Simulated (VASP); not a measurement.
# Si (I4/mmm) in VASP: notebook, part 3 of 3

VASP 6.6.1.

**5. Single point, PBE (19.02 Å³/atom)**

This run uses another cell than the first one, of 19.02 Å³/atom.

The input, INCAR:

```
  ALGO = Normal
  EDIFF = 1E-7
  ENCUT = 520
  GGA = PE
  ISIF = 2
  ISMEAR = 0
  LASPH = T
  LCHARG = F
  LREAL = F
  LWAVE = F
  NBANDS = 16
  NELM = 80
  PREC = Accurate
  SIGMA = 0.01
```

The input, KPOINTS:

```
k-points
0
Gamma
  10 10 10
```

The input, POSCAR:

```
Si
1.0
   -3.1912827374      3.1912827374      1.8673059787
    3.1912827374     -3.1912827374      1.8673059787
    3.1912827374      3.1912827374     -1.8673059787
Si
4
Direct
    0.1798935099      0.1798935099      0.3597870198
    0.8201064901      0.8201064901      0.6402129802
    0.1798935099      0.8201064901      0.0000000000
    0.8201064901      0.1798935099      0.0000000000
```

Potentials or basis: VASP PAW PBE potentials, release 64 (Si).

Run with:

```bash
$ cat potpaw_PBE.64/Si/POTCAR > POTCAR
$ mpirun -np 1 vasp_std > vasp.out
```

OUTCAR:

```text
EDIFF = 1E-7
   ENCUT = 520
   GGA = PE
   ISIF = 2
   ISMEAR = 0
   LASPH = T
   LREAL = F
   NELM = 80
   PREC = Accurate

 ion  position               nearest neighbor table
   1  0.180  0.180  0.360-   2 2.26   2 2.26   3 2.30   4 2.30
   2  0.820  0.820  0.640-   1 2.26   1 2.26   4 2.30   3 2.30
   3  0.180  0.820  0.000-   4 2.26   4 2.26   2 2.30   1 2.30
   4  0.820  0.180  0.000-   3 2.26   3 2.26   2 2.30   1 2.30

  LATTYP: Found a body centered tetragonal cell.
 ALAT       =     6.3825654748
 C/A-ratio  =     0.5851270891

  Lattice vectors:

 A1 = (  -3.1912827374,   3.1912827374,   1.8673059787)
 A2 = (   3.1912827374,  -3.1912827374,   1.8673059787)
 A3 = (   3.1912827374,   3.1912827374,  -1.8673059787)

Analysis of symmetry for initial positions (statically):
=====================================================================
 Subroutine PRICEL returns:
 Original cell was already a primitive cell.

 Routine SETGRP: Setting up the symmetry group for a
 body centered tetragonal supercell.

 Subroutine GETGRP returns: Found 16 space group operations
 (whereof 16 operations were pure point group operations)
 out of a pool of 16 trial point group operations.

The static configuration has the point symmetry D_4h.

Analysis of symmetry for dynamics (positions and initial velocities):
=====================================================================
 Subroutine PRICEL returns:
 Original cell was already a primitive cell.

 Routine SETGRP: Setting up the symmetry group for a
 body centered tetragonal supercell.

 Subroutine GETGRP returns: Found 16 space group operations
 (whereof 16 operations were pure point group operations)
 out of a pool of 16 trial point group operations.

The dynamic configuration has the point symmetry D_4h.

 Subroutine INISYM returns: Found 16 space group operations
 (whereof 16 operations are pure point group operations),
 and found     1 'primitive' translations

----------------------------------------------------------------------------------------

                                     Primitive cell

  volume of cell :      76.0687

  direct lattice vectors                    reciprocal lattice vectors
    -3.191282737  3.191282737  1.867305979     0.000000000  0.156676810  0.267765436
     3.191282737 -3.191282737  1.867305979     0.156676810  0.000000000  0.267765436
     3.191282737  3.191282737 -1.867305979     0.156676810  0.156676810  0.000000000

  length of vectors
     4.884199283  4.884199283  4.884199283     0.310235317  0.310235317  0.221574470

  position of ions in fractional coordinates (direct lattice)
     0.179893510  0.179893510  0.359787020
     0.820106490  0.820106490  0.640212980
     0.179893510  0.820106490  0.000000000
     0.820106490  0.179893510  0.000000000

  ion indices of the primitive-cell ions
   primitive index   ion index
                 1           1
                 2           2
                 3           3
                 4           4

----------------------------------------------------------------------------------------

 KPOINTS: k-points

Automatic generation of k-mesh.
 Grid dimensions read from file:
 generate k-points for:   10   10   10

 Generating k-lattice:

  Cartesian coordinates                     Fractional coordinates (reciprocal lattice)
     0.000000000  0.015667681  0.026776544     0.100000000  0.000000000 -0.000000000
     0.015667681  0.000000000  0.026776544     0.000000000  0.100000000 -0.000000000
     0.015667681  0.015667681  0.000000000     0.000000000  0.000000000  0.100000000

  Length of vectors
     0.031023532  0.031023532  0.022157447

  Shift w.r.t. Gamma in fractional coordinates (k-lattice)
     0.000000000  0.000000000  0.000000000

 Subroutine IBZKPT returns following result:
 ===========================================

 Found    102 irreducible k-points:

 Following reciprocal coordinates:
            Coordinates               Weight
  0.000000  0.000000  0.000000      1.000000
  0.100000  0.000000 -0.000000      8.000000
  0.200000  0.000000 -0.000000      8.000000
  0.300000  0.000000 -0.000000      8.000000
  0.400000  0.000000 -0.000000      8.000000
  0.500000  0.000000 -0.000000      4.000000
[... 16 lines left out ...]
  0.300000  0.300000 -0.000000      8.000000
  0.400000  0.300000 -0.000000     16.000000
 [... further k-points ...]
   k-points           NKPTS =    102   k-points in BZ     NKDIM =    102   number of bands    NBANDS=     16
   number of dos      NEDOS =    301   number of ions     NIONS =      4
   total plane-waves  NPLWV =  46656
   dimension x,y,z NGX =    36 NGY =   36 NGZ =   36
   dimension x,y,z NGXF=    72 NGYF=   72 NGZF=   72
   ions per type =               4
   NGX,Y,Z   is equivalent  to a cutoff of  12.25, 12.25, 12.25 a.u.
   NGXF,Y,Z  is equivalent  to a cutoff of  24.51, 24.51, 24.51 a.u.
 SYSTEM =  unknown system
   PREC   = accura    normal or accurate (medium, high low for compatibility)
   ISTART =      0    job   : 0-new  1-cont  2-samecut
   ICHARG =      2    charge: 1-file 2-atom 10-const
   ISPIN  =      1    spin polarized calculation?
   LNONCOLLINEAR =      F non collinear calculations
   LSORBIT =      F    spin-orbit coupling
   LASPH  =      T    aspherical Exc in radial PAW
   ENCUT  =  520.0 eV  38.22 Ry    6.18 a.u.   9.08  9.08  9.08*2*pi/ulx,y,z
   NELM   =     80;   NELMIN=  2; NELMDL= -5     # of ELM steps
   EDIFF  = 0.1E-06   stopping-criterion for ELM
   LREAL  =      F    real-space projection
   EDIFFG = 0.1E-05   stopping-criterion for IOM
   NSW    =      0    number of steps for IOM
   IBRION =     -1    ionic relax: 0-MD 1-quasi-New 2-CG
   NFREE  =      0    steps in history (QN), initial steepest desc. (CG)
   ISIF   =      2    stress and relaxation
   ISYM   =      2    0-nonsym 1-usesym 2-fastsym
   POTIM  = 0.5000    time-step for ionic-motion
   TEBEG  =    0.0;   TEEND  =   0.0 temperature during run
   PSTRESS=    0.0 pullay stress
   NELECT =      16.0000    total number of electrons
   NUPDOWN=      -1.0000    fix difference up-down
   EMIN   =  10.00;   EMAX   =-10.00  energy-range for DOS
   EFERMI =   0.00;   METHOD = LEGACY
   ISMEAR =     0;   SIGMA  =   0.01  broadening in eV -4-tet -1-fermi 0-gaus
   EFERMI_NEDOS =   21; number of points for ismear=-14 and -15
   IALGO  =     38    algorithm
   IMIX   =      4    mixing-type and parameters
     AMIX     =   0.40;   BMIX     =  1.00
     AMIX_MAG =   1.60;   BMIX_MAG =  1.00
  volume/ion in A,a.u.               =      19.02       128.33
  Fermi-wavevector in a.u.,A,eV,Ry     =   0.973598  1.839833 12.896856  0.947892
  Thomas-Fermi vector in A             =   2.103990
   LORBIT       =      0    0 simple, 1 ext, 2 COOP (PROOUT), +10 PAW based schemes
   GGA     = PE    functional components
   LHFCALC =     F    Hartree Fock is set to
   AEXX    =    0.0000 exact exchange contribution
   IVDW    =     0    specifies the selected vdW correction
   LEPSILON=     F    determine dielectric tensor
   LRPA    =     F    only Hartree local field effects (RPA)
 non-spin polarized calculation
 Gauss-broadening in eV      SIGMA  =   0.01
  energy-cutoff  :      520.00
  volume of cell :       76.07
 maximum number of plane-waves:      2071
   NGX = 19   NGY = 19   NGZ = 19

 number of electron      16.0000001 magnetization

 Free energy of the ion-electron system (eV)
  ---------------------------------------------------
  ext. energy  EPLUGINS =         0.00000000
  ---------------------------------------------------
  free energy    TOTEN  =       -20.90859826 eV

  energy without entropy =      -20.90856187  energy(sigma->0) =      -20.90858006

 E-fermi :   6.6827     XC(G=0):  -9.5241

 val. band max:        6.6076442605   @ k =   0.5000   0.5000   0.4000
 cond. band min:       6.6875490237   @ k =  -0.1000  -0.2000   0.1000
 fundamental gap:      0.0799047632
 Fermi energy:         6.6827337035

 k-point     1 :       0.0000    0.0000    0.0000
  band No.  band energies     occupation
      1      -6.2424      2.00000
      2      -1.4821      2.00000
      3       0.7732      2.00000
      4       0.7732      2.00000
      5       2.4629      2.00000
      6       4.8558      2.00000
[... 8 lines left out ...]
     15      11.7675      0.00000
     16      13.8298      0.00000
[... 419 lines left out ...]
 k-point    24 :       0.4000    0.3000   -0.0000
  band No.  band energies     occupation
      1      -4.3817      2.00000
      2      -3.1078      2.00000
      3      -0.8777      2.00000
      4       1.3003      2.00000
      5       1.9318      2.00000
      6       3.2560      2.00000
[... 8 lines left out ...]
     15      12.8889      0.00000
     16      13.7501      0.00000

 [... further k-points ...]
[... 5 lines left out ...]
  --------------------------------------------------------------------------------------
  -------------------------------------------------------------------------------------
  Total        6.3509009      6.3509009      6.3158071      0.0000000      0.0000000      0.0000000
  in kB      133.7641931    133.7641931    133.0250395      0.0000000      0.0000000      0.0000000
  external PRESSURE =     133.5178086 kB  Pullay stress =       0.0000000 kB

 VOLUME and BASIS-vectors are now :
 -----------------------------------------------------------------------------
  energy-cutoff  :      520.00
  volume of cell :       76.07
      direct lattice vectors                 reciprocal lattice vectors
    -3.191282737  3.191282737  1.867305979     0.000000000  0.156676810  0.267765436
     3.191282737 -3.191282737  1.867305979     0.156676810  0.000000000  0.267765436
     3.191282737  3.191282737 -1.867305979     0.156676810  0.156676810  0.000000000

 POSITION                                       TOTAL-FORCE (eV/Angst)
 -----------------------------------------------------------------------------------
      1.14818      1.14818     -0.00000        -0.000758     -0.000758     -0.000000
      2.04310      2.04310      1.86731         0.000758      0.000758      0.000000
      2.04310     -2.04310      1.86731         0.000758     -0.000758     -0.000000
     -2.04310      2.04310      1.86731        -0.000758      0.000758     -0.000000
 -----------------------------------------------------------------------------------
    total drift:                               -0.000000     -0.000000      0.000000

  FREE ENERGIE OF THE ION-ELECTRON SYSTEM (eV)
  ---------------------------------------------------
  free  energy   TOTEN  =       -20.9085982605 eV

  energy  without entropy=      -20.9085618690  energy(sigma->0) =      -20.90858006
```

Wall time 2.5 min (1 thread of Intel Xeon 8259CL, shared host); peak memory 0.25 GiB.

What came out:

```yaml
Free_energy: -20.9086 eV
Pressure: 13.4 GPa
Band_gap_on_the_k_mesh: zero (bands 8 and 9 overlap by 0.02 eV)
```

Levels at points of the mesh, in eV from the Fermi level:
| k point | band 6 | band 7 | band 8 | band 9 | band 10 | band 11 |
| --- | --- | --- | --- | --- | --- | --- |
| (0.00, 0.00, 0.00) | -1.83 | -1.83 | -0.69 | 1.18 | 1.78 | 1.78 |
| (0.50, 0.00, 0.00) | -3.94 | -2.75 | -1.58 | 0.56 | 2.47 | 3.00 |
| (0.50, 0.50, 0.00) | -2.41 | -2.17 | -2.00 | 1.45 | 1.66 | 1.99 |
| (0.50, 0.50, 0.50) | -0.41 | 0.02 | 0.02 | 0.02 | 3.67 | 3.90 |

Caveat: the cell stands under pressure; semilocal functionals underestimate gaps, so a narrow gap can read as zero.

**6. The runs side by side**

```tsv
task	cell	cutoff (eV)	gap on the mesh (eV)	pressure (GPa)
relaxation of cell and atoms	relaxed from a = 5.081 Å, angles 98.2, 98.2, 135.5°, 4 atoms, atomic positions A	600	0.41	0.0
relaxation of shape and atoms at fixed volume	relaxed from a = 5.161 Å, angles 98.2, 98.2, 135.6°, 4 atoms, atomic positions A	600	0.45	-2.3
relaxation of shape and atoms at fixed volume	relaxed from a = 5.212 Å, angles 98.2, 98.2, 135.7°, 4 atoms, atomic positions A	600	0.44	-4.2
single point	a = 4.884 Å, angles 98.4, 98.4, 135.0°, 4 atoms, atomic positions B	520	none	13.4
```

Alike in all rows: level PBE; potentials or basis VASP PAW PBE potentials, release 64 (Si); no spin polarisation; k mesh 10 × 10 × 10; smearing gaussian 0.01 eV.

Caveats: the cell stands under pressure (at least some runs); semilocal functionals underestimate gaps, so a narrow gap can read as zero (at least some runs).

Absolute energies hang on the potentials; compare differences alone.
